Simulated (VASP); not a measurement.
# NaH (Fm-3m) in VASP: single point with PBEsol

Aim: the single point of NaH with PBEsol.

Program: VASP 6.6.1. These are calculated values, not measurements. Logs are shortened: lines on timing, memory, paths and dates and some standing lists are left out, and cuts for length are marked.

### Step 1. Starting point

Symmetry: Fm-3m, No. 225, cubic system. Conventional cell: a = 4.694 Å, b = 4.694 Å, c = 4.694 Å, α = 90.00°, β = 90.00°, γ = 90.00°. Na (site symmetry m-3m) is surrounded by 6 H at 2.35 Å. Around H (site symmetry m-3m) lie 6 Na at 2.35 Å.

### Step 2. Single point, PBEsol

File INCAR:

```
  PREC = Accurate
  ENCUT = 520
  EDIFF = 1E-7
  ISMEAR = 0
  SIGMA = 0.01
  LREAL = F
  LASPH = T
  NELM = 80
  ALGO = Normal
  ISIF = 2
  LWAVE = F
  LCHARG = T
  GGA = PS
  LELF = T
  LVHAR = T
  NBANDS = 11
```

File KPOINTS:

```
Automatic mesh
0
Gamma
  8 8 8
```

File POSCAR:

```
NaH
1.0
    0.0000000000      2.3467837410      2.3467837410
    2.3467837410      0.0000000000      2.3467837410
    2.3467837410      2.3467837410      0.0000000000
Na H
1 1
Direct
    0.0000000000      0.0000000000      0.0000000000
    0.5000000000      0.5000000000      0.5000000000
```

Potentials or basis: VASP PAW PBE potentials, release 64 (Na_pv, H).

On the command line:

```console
$ cat potpaw_PBE.64/Na_pv/POTCAR potpaw_PBE.64/H/POTCAR > POTCAR
$ mpirun -np 1 vasp_std > vasp.out
```

OUTCAR:

```text
PREC = Accurate
   ENCUT = 520
   EDIFF = 1E-7
   ISMEAR = 0
   LREAL = F
   LASPH = T
   NELM = 80
   ISIF = 2
   GGA = PS

 ion  position               nearest neighbor table
   1  0.000  0.000  0.000-
   2  0.500  0.500  0.500-

  LATTYP: Found a face centered cubic cell.
 ALAT       =     4.6935674820

  Lattice vectors:

 A1 = (   0.0000000000,   2.3467837410,   2.3467837410)
 A2 = (   2.3467837410,   0.0000000000,   2.3467837410)
 A3 = (   2.3467837410,   2.3467837410,   0.0000000000)

Analysis of symmetry for initial positions (statically):
=====================================================================
 Subroutine PRICEL returns:
 Original cell was already a primitive cell.

 Routine SETGRP: Setting up the symmetry group for a
 face centered cubic supercell.

 Subroutine GETGRP returns: Found 48 space group operations
 (whereof 48 operations were pure point group operations)
 out of a pool of 48 trial point group operations.

The static configuration has the point symmetry O_h .

Analysis of symmetry for dynamics (positions and initial velocities):
=====================================================================
 Subroutine PRICEL returns:
 Original cell was already a primitive cell.

 Routine SETGRP: Setting up the symmetry group for a
 face centered cubic supercell.

 Subroutine GETGRP returns: Found 48 space group operations
 (whereof 48 operations were pure point group operations)
 out of a pool of 48 trial point group operations.

The dynamic configuration has the point symmetry O_h .

 Subroutine INISYM returns: Found 48 space group operations
 (whereof 48 operations are pure point group operations),
 and found     1 'primitive' translations

----------------------------------------------------------------------------------------

                                     Primitive cell

  volume of cell :      25.8493

  direct lattice vectors                    reciprocal lattice vectors
     0.000000000  2.346783741  2.346783741    -0.213057552  0.213057552  0.213057552
     2.346783741  0.000000000  2.346783741     0.213057552 -0.213057552  0.213057552
     2.346783741  2.346783741  0.000000000     0.213057552  0.213057552 -0.213057552

  length of vectors
     3.318853394  3.318853394  3.318853394     0.369026506  0.369026506  0.369026506

  position of ions in fractional coordinates (direct lattice)
     0.000000000  0.000000000  0.000000000
     0.500000000  0.500000000  0.500000000
[... 80 lines left out ...]
   NSW    =      0    number of steps for IOM
   IBRION =     -1    ionic relax: 0-MD 1-quasi-New 2-CG
   NFREE  =      0    steps in history (QN), initial steepest desc. (CG)
   ISIF   =      2    stress and relaxation
   ISYM   =      2    0-nonsym 1-usesym 2-fastsym
   POTIM  = 0.5000    time-step for ionic-motion
   TEBEG  =    0.0;   TEEND  =   0.0 temperature during run
   PSTRESS=    0.0 pullay stress
   NELECT =       8.0000    total number of electrons
   NUPDOWN=      -1.0000    fix difference up-down
   EMIN   =  10.00;   EMAX   =-10.00  energy-range for DOS
   EFERMI =   0.00;   METHOD = LEGACY
   ISMEAR =     0;   SIGMA  =   0.01  broadening in eV -4-tet -1-fermi 0-gaus
   EFERMI_NEDOS =   21; number of points for ismear=-14 and -15
   IALGO  =     38    algorithm
   IMIX   =      4    mixing-type and parameters
     AMIX     =   0.40;   BMIX     =  1.00
     AMIX_MAG =   1.60;   BMIX_MAG =  1.00
  volume/ion in A,a.u.               =      12.92        87.22
  Fermi-wavevector in a.u.,A,eV,Ry     =   1.107359  2.092605 16.684061  1.226244
  Thomas-Fermi vector in A             =   2.243872
   LORBIT       =      0    0 simple, 1 ext, 2 COOP (PROOUT), +10 PAW based schemes
   GGA     = PS    functional components
   LHFCALC =     F    Hartree Fock is set to
   AEXX    =    0.0000 exact exchange contribution
   IVDW    =     0    specifies the selected vdW correction
   LEPSILON=     F    determine dielectric tensor
   LRPA    =     F    only Hartree local field effects (RPA)
 non-spin polarized calculation
 Gauss-broadening in eV      SIGMA  =   0.01
  energy-cutoff  :      520.00
  volume of cell :       25.85
 maximum number of plane-waves:       725
 NGX is ok and might be reduce to    28
   NGX = 13   NGY = 13   NGZ = 13

 number of electron       8.0000006 magnetization

 Free energy of the ion-electron system (eV)
  ---------------------------------------------------
  ext. energy  EPLUGINS =         0.00000000
  ---------------------------------------------------
  free energy    TOTEN  =        -5.07700427 eV

  energy without entropy =       -5.07700427  energy(sigma->0) =       -5.07700427

 E-fermi :  -0.6988     XC(G=0):  -8.1943

 val. band max:       -0.8005422268   @ k =  -0.2500   0.5000   0.2500
 cond. band min:       2.9008834029   @ k =   0.5000   0.0000   0.0000
 fundamental gap:      3.7014256297
 Fermi energy:        -0.6988324923

 k-point     1 :       0.0000    0.0000    0.0000
  band No.  band energies     occupation
      1     -22.6572      2.00000
      2     -22.6572      2.00000
      3     -22.6572      2.00000
      4      -4.7821      2.00000
      5      10.4066      0.00000
      6      15.2530      0.00000
      7      15.2530      0.00000
      8      15.2530      0.00000
      9      16.4248      0.00000
     10      16.4248      0.00000
     11      16.4248      0.00000
[... 309 lines left out ...]
 k-point    24 :      -0.3750    0.2500    0.1250
  band No.  band energies     occupation
      1     -22.7671      2.00000
      2     -22.7045      2.00000
      3     -22.6827      2.00000
      4      -1.3357      2.00000
      5       3.7247      0.00000
      6       7.1671      0.00000
      7      10.6320      0.00000
      8      14.8308      0.00000
      9      16.0178      0.00000
     10      19.4316      0.00000
     11      21.6654      0.00000

 [... further k-points ...]
[... 5 lines left out ...]
  --------------------------------------------------------------------------------------
  -------------------------------------------------------------------------------------
  Total        0.2704377      0.2704377      0.2704377      0.0000000      0.0000000      0.0000000
  in kB       16.7621079     16.7621079     16.7621079      0.0000000      0.0000000      0.0000000
  external PRESSURE =      16.7621079 kB  Pullay stress =       0.0000000 kB

 VOLUME and BASIS-vectors are now :
 -----------------------------------------------------------------------------
  energy-cutoff  :      520.00
  volume of cell :       25.85
      direct lattice vectors                 reciprocal lattice vectors
     0.000000000  2.346783741  2.346783741    -0.213057552  0.213057552  0.213057552
     2.346783741  0.000000000  2.346783741     0.213057552 -0.213057552  0.213057552
     2.346783741  2.346783741  0.000000000     0.213057552  0.213057552 -0.213057552

 POSITION                                       TOTAL-FORCE (eV/Angst)
 -----------------------------------------------------------------------------------
      0.00000      0.00000      0.00000         0.000000      0.000000     -0.000000
      2.34678      2.34678      2.34678        -0.000000     -0.000000      0.000000
 -----------------------------------------------------------------------------------
    total drift:                               -0.000000     -0.000000     -0.000000

  FREE ENERGIE OF THE ION-ELECTRON SYSTEM (eV)
  ---------------------------------------------------
  free  energy   TOTEN  =        -5.0770042656 eV

  energy  without entropy=       -5.0770042656  energy(sigma->0) =       -5.07700427
```

OSZICAR:

```text
N       E                     dE             d eps       ncg     rms          rms(c)
DAV:   1     0.376802548401E+02    0.37680E+02   -0.46108E+03   647   0.765E+02
DAV:   2    -0.409516519550E+01   -0.41775E+02   -0.41202E+02   662   0.204E+02
DAV:   3    -0.545707310813E+01   -0.13619E+01   -0.13594E+01   788   0.336E+01
DAV:   4    -0.546518395803E+01   -0.81108E-02   -0.81100E-02   726   0.251E+00
DAV:   5    -0.546524203487E+01   -0.58077E-04   -0.58076E-04   757   0.222E-01    0.299E+00
DAV:   6    -0.516173183163E+01    0.30351E+00   -0.28524E-01   772   0.344E+00    0.140E+00
DAV:   7    -0.507490461486E+01    0.86827E-01   -0.26852E-01   719   0.239E+00    0.318E-01
DAV:   8    -0.507698334495E+01   -0.20787E-02   -0.65620E-03   737   0.101E+00    0.683E-02
DAV:   9    -0.507701631445E+01   -0.32969E-04   -0.58520E-04   784   0.301E-01    0.181E-02
DAV:  10    -0.507700392513E+01    0.12389E-04   -0.35326E-05   750   0.434E-02    0.273E-03
DAV:  11    -0.507700443391E+01   -0.50878E-06   -0.11339E-06   753   0.621E-03    0.205E-03
DAV:  12    -0.507700425811E+01    0.17580E-06   -0.10970E-07   505   0.233E-03    0.171E-04
DAV:  13    -0.507700426561E+01   -0.74932E-08   -0.95632E-09   385   0.697E-04
   1 F= -.50770043E+01 E0= -.50770043E+01  d E =-.781819E-49
```

It took 10 s on 1 thread of Intel Xeon Platinum 8488C (Sapphire Rapids), shared host; peak memory 0.15 GiB.

Results:

- Free energy: -5.0770 eV
- Pressure: 1.7 GPa
- Band gap on the k mesh: 3.70 eV, indirect (least direct gap 4.64 eV)

Levels at points of the mesh, in eV from the valence-band top:
```tsv
k point	band 1	band 2	band 3	band 4	band 5	band 6	band 7	band 8
(0.00, 0.00, 0.00)	-21.86	-21.86	-21.86	-3.98	11.21	16.05	16.05	16.05
(0.50, 0.00, 0.00)	-21.99	-21.87	-21.87	-0.94	3.70	11.24	13.77	13.77
(0.50, 0.50, 0.00)	-21.97	-21.90	-21.90	-0.20	4.58	10.09	11.05	11.05
```

Caveat: the PAW data sets were made with another functional, which shifts forces and pressure a little. A hybrid or GW would open this gap; PBEsol tends to underestimate it.
